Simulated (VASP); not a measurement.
# Bi2Se3 (Paraguanajuatite): what each functional gives, and what it costs, part 5 of 5

How does the gap of Bi2Se3 (Paraguanajuatite) depend on the functional? LASPH is on for some levels and off for others; the table marks which. The start is a cell from a database of measured crystal structures.

VASP 6.6.1, plane waves and PAW; the level of theory is named at each step.

So far, least gap on mesh and path (eV): step 2 (bands, level LDA) 0.104; step 5 (bands, level r2SCAN) 0.490; step 6 (bands, level TB-mBJ) 0.846; step 7 (bands, level TPSS) 0.274; step 8 (bands, level AM05) 0.200.

## 11. Bands with r2SCAN0

This step: r2SCAN0; plane waves and PAW (Bi_d, Se) (VASP 6.6.1).

r2SCAN0 replaces a quarter of the r2SCAN exchange by unscreened exact exchange.

INCAR reads:

```
SYSTEM = Bi2Se3
PREC = Accurate
ENCUT = 400
EDIFF = 1E-06
NELM = 100
ISMEAR = 0
SIGMA = 0.02
LREAL = .FALSE.
ALGO = Normal
LHFCALC = .TRUE.
AEXX = 0.25
METAGGA = R2SCAN
LASPH = .TRUE.
NBANDS = 30
PRECFOCK = Fast
HFRCUT = -1
LORBIT = 11
LWAVE = .FALSE.
LCHARG = .FALSE.
KPAR = 8
```

POSCAR reads:

```
Bi2Se3
1.0
    2.0715000000      1.1959810826      9.5453333333
   -2.0715000000      1.1959810826      9.5453333333
    0.0000000000     -2.3919621653      9.5453333333
Bi Se
2 3
Direct
    0.4008000000      0.4008000000      0.4008000000
    0.5992000000      0.5992000000      0.5992000000
    0.0000000000      0.0000000000      0.0000000000
    0.2117000000      0.2117000000      0.2117000000
    0.7883000000      0.7883000000      0.7883000000
```

KPOINTS reads:

```
Automatic mesh
0
Gamma
4 4 4
0 0 0
```

KPOINTS_OPT reads:

```
Line mode
6
Line-mode
Reciprocal
  0.00000000   0.00000000   0.00000000 GAMMA
  0.50000000   0.00000000   0.00000000 L

  0.50000000   0.00000000   0.00000000 L
  0.50000000   0.17713253  -0.17713253 B1

  0.82286747   0.50000000   0.17713253 B
  0.50000000   0.50000000   0.50000000 Z

  0.50000000   0.50000000   0.50000000 Z
  0.00000000   0.00000000   0.00000000 GAMMA

  0.00000000   0.00000000   0.00000000 GAMMA
  0.33856627   0.00000000  -0.33856627 X

  0.66143373   0.33856627   0.00000000 Q
  0.50000000   0.50000000   0.00000000 F

  0.50000000   0.50000000   0.00000000 F
  0.66143373   0.66143373   0.17713253 P1

  0.66143373   0.66143373   0.17713253 P1
  0.50000000   0.50000000   0.50000000 Z

  0.50000000   0.00000000   0.00000000 L
  0.82286747   0.33856627   0.33856627 P
```

The projector-augmented-wave data sets are Bi_d and Se (PBE family, release 64).

On the command line:

```console
mpirun -np 8 vasp_std
```

Numbers of over 12 decimals in the logs are rounded to 6 here.

The log of the run:

```text
[banner, memory and clock lines left out]
running    8 mpi-ranks, on    1 nodes
[...]
[... a notice as in an earlier step ...]

 [... a notice as in an earlier step ...]

 LDA part: xc-table for (None), standard interpolation
 found WAVECAR, reading the header
 POSCAR, INCAR and KPOINTS ok, starting setup
[...]
HFRCUT set to (new)   12.942385
 reading WAVECAR
 the WAVECAR file was read successfully
 initial charge from wavefunction
 entering main loop
       N       E                     dE             d eps       ncg     rms          rms(c)
DAV:   1    -0.134612061543E+03   -0.13461E+03   -0.12173E+00   780   0.109E+01    0.284E+00
DAV:   2    -0.134641067362E+03   -0.29006E-01   -0.14450E-01   816   0.201E+00    0.185E+00
DAV:   3    -0.134633191689E+03    0.78757E-02   -0.20425E-02  1004   0.851E-01    0.111E+00
DAV:   4    -0.134633497593E+03   -0.30590E-03   -0.66328E-03   870   0.422E-01    0.663E-01
[...]
DAV:   8    -0.134633396401E+03    0.11154E-04   -0.18455E-05   802   0.298E-02    0.545E-02
DAV:   9    -0.134633395952E+03    0.44952E-06   -0.12481E-05   754   0.199E-02    0.262E-02
DAV:  10    -0.134633396219E+03   -0.26719E-06   -0.21610E-06   646   0.107E-02
   1 F= -.13463340E+03 E0= -.13463340E+03  d E =-.967029E-13
 Start KPOINTS_OPT (optional k-point list driver)
k-point batch [1-13\54]
       N       E                     dE             ncg
DAV:   1     0.551790527163E+03   -0.12433E+05      780
DAV:   2    -0.569433197346E+04   -0.62461E+04      820
DAV:   3    -0.648588457875E+04   -0.79155E+03      958
DAV:   4    -0.654155483479E+04   -0.55670E+02      900
[...]
DAV:   8    -0.654330530653E+04   -0.60857E-04      968
DAV:   9    -0.654330530792E+04   -0.13941E-05      598
DAV:  10    -0.654330530803E+04   -0.11015E-06      558
[...]
k-point batch [40-52\54]
       N       E                     dE             ncg
DAV:   1     0.610481007616E+03   -0.11681E+05      780
DAV:   2    -0.565237169436E+04   -0.62629E+04      816
DAV:   3    -0.646426814168E+04   -0.81190E+03      958
DAV:   4    -0.652216503307E+04   -0.57897E+02      866
DAV:   5    -0.652408357189E+04   -0.19185E+01     1084
DAV:   6    -0.652415615263E+04   -0.72581E-01     1014
DAV:   7    -0.652415778662E+04   -0.16340E-02     1102
DAV:   8    -0.652415782898E+04   -0.42362E-04      884
DAV:   9    -0.652415783027E+04   -0.12894E-05      568
```

It took 1.5 h on 8 MPI ranks of Intel Xeon 6975P-C (Granite Rapids), shared host.

The run was cut off at its time limit.

More ranks or a longer limit would be the way on.

## 12. Bands with HSEsol

This step: HSEsol; plane waves and PAW (Bi_d, Se) (VASP 6.6.1).

HSEsol is the screened hybrid built on PBEsol.

INCAR: that of step 11 with these lines changed.

```diff
@@ -11,3 +11,4 @@
 AEXX = 0.25
-METAGGA = R2SCAN
+GGA = PS
+HFSCREEN = 0.2
 LASPH = .TRUE.
@@ -15,3 +16,2 @@
 PRECFOCK = Fast
-HFRCUT = -1
 LORBIT = 11
```

POSCAR is that of step 11.

KPOINTS is that of step 11.

KPOINTS_OPT is that of step 11.

On the command line:

```console
mpirun -np 8 vasp_std
```

The log of the run:

```text
[banner, memory and clock lines left out]
running    8 mpi-ranks, on    1 nodes
[...]
[... a notice as in an earlier step ...]

 [... a notice as in an earlier step ...]

 LDA part: xc-table for (Slater+PW92), standard interpolation
 found WAVECAR, reading the header
 POSCAR, INCAR and KPOINTS ok, starting setup
[...]
reading WAVECAR
 the WAVECAR file was read successfully
 initial charge from wavefunction
 entering main loop
       N       E                     dE             d eps       ncg     rms          rms(c)
DAV:   1    -0.257294909913E+02   -0.25729E+02   -0.89162E-01   786   0.705E+00    0.206E+00
DAV:   2    -0.257426179593E+02   -0.13127E-01   -0.78479E-02   882   0.152E+00    0.128E+00
DAV:   3    -0.257405321503E+02    0.20858E-02   -0.73421E-03  1090   0.522E-01    0.750E-01
DAV:   4    -0.257400050047E+02    0.52715E-03   -0.88765E-04   994   0.168E-01    0.409E-01
DAV:   5    -0.257398280678E+02    0.17694E-03   -0.19838E-04  1004   0.806E-02    0.219E-01
DAV:   6    -0.257397681342E+02    0.59934E-04   -0.77545E-05   858   0.449E-02    0.113E-01
DAV:   7    -0.257397504623E+02    0.17672E-04   -0.17984E-05   762   0.219E-02    0.581E-02
DAV:   8    -0.257397463023E+02    0.41600E-05   -0.59950E-06   778   0.131E-02    0.299E-02
DAV:   9    -0.257397459676E+02    0.33468E-06   -0.15786E-06   614   0.801E-03
   1 F= -.25739746E+02 E0= -.25739746E+02  d E =-.685249E-21
 Start KPOINTS_OPT (optional k-point list driver)
k-point batch [1-13\54]
       N       E                     dE             ncg
DAV:   1     0.668342375700E+03   -0.12317E+05      780
DAV:   2    -0.527443714692E+04   -0.59428E+04      812
DAV:   3    -0.603360516444E+04   -0.75917E+03      958
DAV:   4    -0.609014373691E+04   -0.56539E+02      898
```

Wall time 25 min (8 MPI ranks).

The run was cut off at its time limit.

More ranks or a longer limit would be the way on.

## 13. The ladder as a table

This step: ladder of functionals on one cell; plane waves and PAW (VASP 6.6.1).

No new run; the numbers come from the runs before.

A gap of 0 means none; cost is the wall time of each run, as given at its step, times its ranks, without the set-up around it; LASPH differs between rows, which moves results and costs too. Results by level, by row:

```csv
level,gap (eV),least direct gap (eV),pressure (GPa),cost (core minutes),LASPH
LDA,0.104,0.104,-1.71,17.2,off
PBEsol,0.149,0.149,-0.45,16.8,off
PBE,0.226,0.226,2.4,17.1,off
r2SCAN,0.49,0.49,1.26,53.9,on
TB-mBJ,0.846,0.846,-,29.6,on
TPSS,0.274,0.274,1.92,56.5,on
AM05,0.2,0.2,-0.05,17.9,off
```

## 14. What came out

| Quantity | Value |
| --- | --- |
| gap, LDA | 0.104 eV |
| gap, PBEsol | 0.149 eV |
| gap, PBE | 0.226 eV |
| gap, r2SCAN | 0.490 eV |
| gap, TB-mBJ | 0.846 eV |
| gap, TPSS | 0.274 eV |
| gap, AM05 | 0.200 eV |

What this shows: For Bi2Se3 (Paraguanajuatite) the functional decides between a gap of 0.104 eV (LDA) and 0.846 eV (TB-mBJ), while across these levels the cost spans a factor of 3.4. All levels use one geometry and one mesh, kept coarse to afford the hybrids, so no gap here is fully converged. Costs come from a shared host. Not obtained: HSE06, because the run hit its time limit. Not obtained: r2SCAN0, because the run hit its time limit. Not obtained: HSEsol, because the run hit its time limit. Spin-orbit coupling is left out, and with elements this heavy it would split and shift bands near the edges, and it can change the kind of a small gap. These are single-particle gaps of a static lattice, without excitons or temperature. LASPH is on for some levels and off for others, so differences between them are not the functional's alone.

[Lines on the potential files, build, host, timing and source positions are cut from VASP's logs without a mark.]

[Logs are printed without paths, hosts, clocks, repeated set-up lines and the standing remarks that a program may print on its own settings, such as how far it seeks lower states.]

[Hosts, paths, dates, database ids (printed as entryN), source tags and the programs' standing remarks are cut or masked in the printed files.]

[A measured line is paired with the nearest computed mode of its activity, which favours agreement.]

[In band tables of VASP the shares of atoms and orbitals are scaled to a sum of 1 inside the atoms' spheres.]
